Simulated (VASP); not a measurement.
# Gd3InN (Pm-3m) in VASP: a series of runs

Runs on Gd3InN. Level: LDA. Tasks: single point.

Program: VASP 6.6.1. These are calculated values, not measurements. Logs are shortened: lines on timing, memory, paths and dates and some standing lists are left out, and cuts for length are marked.

## Step 1: The cell of the first run

The structure is cubic, space group Pm-3m (No. 221). Conventional cell: a = 4.863 Å, b = 4.863 Å, c = 4.863 Å, α = 90.00°, β = 90.00°, γ = 90.00°. Within 3.2 Å of Gd (site symmetry 4/mmm) lie 2 N at 2.43 Å. In (site symmetry m-3m) has 12 Gd at 3.44 Å and 8 N at 4.21 Å within 4.5 Å. N (site symmetry m-3m) has 6 Gd at 2.43 Å within 3.2 Å.

## Step 2: Single point, LDA, collinear spin, ferromagnetic start

INCAR

```
SYSTEM = Gd3InN
PREC = Accurate
ENCUT = 520
EDIFF = 1E-6
ISMEAR = -1
SIGMA = 0.1
LREAL = .FALSE.
LASPH = .TRUE.
NELM = 150
ALGO = Normal
ISIF = 2
LWAVE = .FALSE.
LCHARG = .FALSE.
ISPIN = 2
MAGMOM = 4.9 4.9 4.9 0 0
LORBIT = 11
LMAXMIX = 6
GGA = CA
NBANDS = 48
```

KPOINTS

```
Automatic mesh
0
G
  5 5 5
  0 0 0
```

POSCAR

```
Gd3InN
1.0
    4.8627000000      0.0000000000      0.0000000000
    0.0000000000      4.8627000000      0.0000000000
    0.0000000000      0.0000000000      4.8627000000
Gd In N
3 1 1
Direct
    0.5000000000      0.5000000000      0.0000000000
    0.0000000000      0.5000000000      0.5000000000
    0.5000000000      0.0000000000      0.5000000000
    0.0000000000      0.0000000000      0.0000000000
    0.5000000000      0.5000000000      0.5000000000
```

Potentials or basis: VASP PAW PBE potentials, release 64 (Gd, In_d, N).

The run is started by

```console
cat potpaw_PBE.64/Gd/POTCAR potpaw_PBE.64/In_d/POTCAR potpaw_PBE.64/N/POTCAR > POTCAR
mpirun -np 1 vasp_std > vasp.out
```

OUTCAR:

```text
SYSTEM = Gd3InN
   PREC = Accurate
   ENCUT = 520
   EDIFF = 1E-6
   ISMEAR = -1
   LREAL = .FALSE.
   LASPH = .TRUE.
   NELM = 150
   ISIF = 2
   ISPIN = 2
   LORBIT = 11
   GGA = CA

 ion  position               nearest neighbor table
   1  0.500  0.500  0.000-   5 2.43   5 2.43   4 3.44   2 3.44   2 3.44   3 3.44   3 3.44   3 3.44
                             4 3.44   3 3.44   2 3.44   4 3.44   2 3.44   4 3.44
   2  0.000  0.500  0.500-   5 2.43   5 2.43   4 3.44   1 3.44   1 3.44   4 3.44   3 3.44   4 3.44
                             4 3.44   1 3.44   3 3.44   3 3.44   1 3.44   3 3.44
   3  0.500  0.000  0.500-   5 2.43   5 2.43   4 3.44   1 3.44   1 3.44   4 3.44   1 3.44   2 3.44
                             2 3.44   1 3.44   2 3.44   4 3.44   4 3.44   2 3.44
   4  0.000  0.000  0.000-   1 3.44   2 3.44   3 3.44   2 3.44   3 3.44   1 3.44   2 3.44   2 3.44
                             1 3.44   3 3.44   3 3.44   1 3.44
   5  0.500  0.500  0.500-   1 2.43   2 2.43   3 2.43   1 2.43   3 2.43   2 2.43

  LATTYP: Found a simple cubic cell.
 ALAT       =     4.8627000000

  Lattice vectors:

 A1 = (   4.8627000000,   0.0000000000,   0.0000000000)
 A2 = (   0.0000000000,   4.8627000000,   0.0000000000)
 A3 = (   0.0000000000,   0.0000000000,   4.8627000000)

Analysis of symmetry for initial positions (statically):
=====================================================================
 Subroutine PRICEL returns:
 Original cell was already a primitive cell.

 Routine SETGRP: Setting up the symmetry group for a
 simple cubic supercell.

 Subroutine GETGRP returns: Found 48 space group operations
 (whereof 48 operations were pure point group operations)
 out of a pool of 48 trial point group operations.

The static configuration has the point symmetry O_h .

Analysis of symmetry for dynamics (positions and initial velocities):
=====================================================================
 Subroutine PRICEL returns:
 Original cell was already a primitive cell.

 Routine SETGRP: Setting up the symmetry group for a
 simple cubic supercell.

 Subroutine GETGRP returns: Found 48 space group operations
 (whereof 48 operations were pure point group operations)
 out of a pool of 48 trial point group operations.

The dynamic configuration has the point symmetry O_h .

Analysis of structural, dynamic, and magnetic symmetry:
=====================================================================
 Subroutine PRICEL returns:
 Original cell was already a primitive cell.

 Routine SETGRP: Setting up the symmetry group for a
 simple cubic supercell.

 Subroutine GETGRP returns: Found 48 space group operations
 (whereof 48 operations were pure point group operations)
[... 129 lines left out ...]

 number of electron      71.9999943 magnetization      21.0738013

 Free energy of the ion-electron system (eV)
  ---------------------------------------------------
  ext. energy  EPLUGINS =         0.00000000
  ---------------------------------------------------
  free energy    TOTEN  =       -52.78016419 eV

  energy without entropy =      -52.63407153  energy(sigma->0) =      -52.70711786

 E-fermi :   4.4860     XC(G=0): -11.0701

 val. band max:        4.3943029667   @ k =   0.2000   0.2000   0.0000
 cond. band min:       4.5246785351   @ k =   0.4000   0.2000   0.0000
 fundamental gap:      0.1303755684
 Fermi energy:         4.4859634741

 spin component 1

 k-point     1 :       0.0000    0.0000    0.0000
  band No.  band energies     occupation
      1     -40.0991      1.00000
      2     -39.9743      1.00000
      3     -39.9743      1.00000
      4     -18.0964      1.00000
      5     -18.0964      1.00000
      6     -18.0964      1.00000
[... 499 lines left out ...]
     47       5.3581      0.00016
     48       5.3581      0.00016
 Fermi energy:         4.4859634741

 spin component 2

 k-point     1 :       0.0000    0.0000    0.0000
  band No.  band energies     occupation
      1     -37.2802      1.00000
      2     -37.1247      1.00000
      3     -37.1247      1.00000
      4     -16.1277      1.00000
      5     -16.1277      1.00000
      6     -16.1277      1.00000
[... 499 lines left out ...]
     47       6.0092      0.00000
     48       6.0092      0.00000

------------------------ aborting loop because EDIFF is reached ----------------------------------------

  FORCE on cell =-STRESS in cart. coord.  units (eV):
  Direction    XX          YY          ZZ          XY          YZ          ZX
  --------------------------------------------------------------------------------------
  -------------------------------------------------------------------------------------
  Total       -3.2205647     -3.2205647     -3.2205647     -0.0000000      0.0000000     -0.0000000
  in kB      -44.8755905    -44.8755905    -44.8755905     -0.0000000      0.0000000     -0.0000000
  external PRESSURE =     -44.8755905 kB  Pullay stress =       0.0000000 kB

 VOLUME and BASIS-vectors are now :
 -----------------------------------------------------------------------------
  energy-cutoff  :      520.00
  volume of cell :      114.98
      direct lattice vectors                 reciprocal lattice vectors
     4.862700000  0.000000000  0.000000000     0.205647069  0.000000000  0.000000000
     0.000000000  4.862700000  0.000000000     0.000000000  0.205647069  0.000000000
     0.000000000  0.000000000  4.862700000     0.000000000  0.000000000  0.205647069

 POSITION                                       TOTAL-FORCE (eV/Angst)
 -----------------------------------------------------------------------------------
      2.43135      2.43135      0.00000         0.000000      0.000000      0.000000
      0.00000      2.43135      2.43135         0.000000      0.000000      0.000000
      2.43135      0.00000      2.43135         0.000000      0.000000      0.000000
      0.00000      0.00000      0.00000         0.000000      0.000000      0.000000
      2.43135      2.43135      2.43135         0.000000      0.000000      0.000000
 -----------------------------------------------------------------------------------
    total drift:                                0.000000      0.000000      0.000000

  FREE ENERGIE OF THE ION-ELECTRON SYSTEM (eV)
  ---------------------------------------------------
  free  energy   TOTEN  =       -52.7801641872 eV

  energy  without entropy=      -52.6340715348  energy(sigma->0) =      -52.70711786

 total charge

# of ion       s       p       d       f       tot
--------------------------------------------------
    1        2.038   5.579   0.567   7.047  15.231
    2        2.038   5.579   0.567   7.047  15.231
    3        2.038   5.579   0.567   7.047  15.231
    4        0.875   0.828   9.813   0.000  11.515
    5        1.239   2.394   0.000   0.000   3.633
--------------------------------------------------
tot          8.227  19.957  11.515  21.142  60.841

 magnetization (x)

# of ion       s       p       d       f       tot
--------------------------------------------------
    1       -0.000  -0.052   0.099   6.736   6.783
    2       -0.000  -0.052   0.099   6.736   6.783
    3       -0.000  -0.052   0.099   6.736   6.783
    4       -0.018  -0.032   0.004   0.000  -0.046
    5       -0.007  -0.043   0.000   0.000  -0.050
--------------------------------------------------
tot         -0.025  -0.232   0.300  20.209  20.253
```

OSZICAR:

```text
N       E                     dE             d eps       ncg     rms          rms(c)
DAV:   1     0.695143520341E+03    0.69514E+03   -0.23208E+04  2856   0.725E+03
DAV:   2     0.180458374811E+03   -0.51469E+03   -0.45192E+03  3128   0.749E+02
[... 52 lines left out ...]
DAV:  55    -0.527802028493E+02    0.19649E-03   -0.38544E-04  3416   0.147E-01    0.512E-01
DAV:  56    -0.527801460944E+02    0.56755E-04   -0.44253E-04  3384   0.122E-01    0.260E-01
DAV:  57    -0.527801650960E+02   -0.19002E-04   -0.13305E-04  2568   0.500E-02    0.192E-01
DAV:  58    -0.527801683387E+02   -0.32428E-05   -0.22146E-05  2512   0.307E-02    0.118E-01
DAV:  59    -0.527801641279E+02    0.42108E-05   -0.13925E-05  2040   0.339E-02    0.859E-02
DAV:  60    -0.527801641872E+02   -0.59272E-07   -0.97822E-06  2120   0.175E-02
   1 F= -.52780164E+02 E0= -.52707118E+02  d E =-.146093E+00  mag=    21.0737
```

Wall time 7.2 min (1 thread of AMD EPYC 7R43 (Zen 3), shared host); peak memory 0.22 GiB.

Results:

```
Free energy                                           : -52.7802 eV
Pressure                                              : -4.5 GPa
Net moment                                            : 21.07 μB per cell
Site moments                                          : Gd +6.78; In -0.05; N -0.05 μB
Valence electrons inside the program's atomic spheres : Gd 15.23; In 11.52; N 3.63
```

Levels at points of the mesh, in eV from the Fermi level:
Spin up:
| k point | band 44 | band 45 | band 46 | band 47 | band 48 |
| --- | --- | --- | --- | --- | --- |
| (0.00, 0.00, 0.00) | -1.13 | -1.13 | -0.90 | -0.90 | -0.90 |
Spin down:
```
           k point  band 22  band 23  band 24  band 25  band 26  band 27  band 28  band 29
(0.00, 0.00, 0.00)    -2.08    -0.62    -0.62    -0.25    -0.25    -0.25     0.18     0.18
```

Caveat: the highest band is partly filled, so the run has too few bands; the cell stands under tension; the PAW data sets were made with another functional, which shifts forces and pressure a little; spin-orbit coupling is left out, which moves the levels of the heavy elements; semilocal functionals describe open f shells poorly, which spoils levels, moments and volumes. The state reached can hang on the start; a lower one may exist.

## Step 3: Single point, LDA, collinear spin, ferromagnetic start

INCAR

```
  PREC = Accurate
  ENCUT = 520
  EDIFF = 1E-6
  ISMEAR = -1
  SIGMA = 0.1
  LREAL = F
  LASPH = T
  NELM = 150
  ALGO = Normal
  ISIF = 2
  LWAVE = F
  LCHARG = T
  ISPIN = 2
  MAGMOM = 4.9 4.9 4.9 0 0
  LORBIT = 11
  LMAXMIX = 6
  GGA = CA
  LELF = T
  LVHAR = T
  NBANDS = 48
```

KPOINTS

```
Automatic mesh
0
Gamma
  5 5 5
```

POSCAR is that of step 2.

Potentials or basis: VASP PAW PBE potentials, release 64 (Gd, In_d, N).

The run is started by

```console
cat potpaw_PBE.64/Gd/POTCAR potpaw_PBE.64/In_d/POTCAR potpaw_PBE.64/N/POTCAR > POTCAR
mpirun -np 1 vasp_std > vasp.out
```

Run time: 8.1 min. Hardware: 1 thread of AMD EPYC 7R43 (Zen 3), shared host; peak memory 0.23 GiB.

It converged, with:

```yaml
Free_energy: -52.7802 eV
Pressure: -4.5 GPa
Net_moment: 21.07 μB per cell
Site_moments: Gd +6.78; In -0.05; N -0.05 μB
Valence_electrons_inside_the_program's_atomic_spheres: Gd 15.23; In 11.52; N 3.63
```

Levels at points of the mesh, in eV from the Fermi level:
Spin up:
| k point | band 42 | band 43 | band 44 | band 45 | band 46 | band 47 | band 48 |
| --- | --- | --- | --- | --- | --- | --- | --- |
| (0.00, 0.00, 0.00) | -1.59 | -1.59 | -1.13 | -1.13 | -0.90 | -0.90 | -0.90 |
Spin down:
| k point | band 23 | band 24 | band 25 | band 26 | band 27 | band 28 |
| --- | --- | --- | --- | --- | --- | --- |
| (0.00, 0.00, 0.00) | -0.62 | -0.62 | -0.25 | -0.25 | -0.25 | 0.18 |

Caveat: the highest band is partly filled, so the run has too few bands; the cell stands under tension; the PAW data sets were made with another functional, which shifts forces and pressure a little; spin-orbit coupling is left out, which moves the levels of the heavy elements; semilocal functionals describe open f shells poorly, which spoils levels, moments and volumes. The state reached can hang on the start; a lower one may exist.
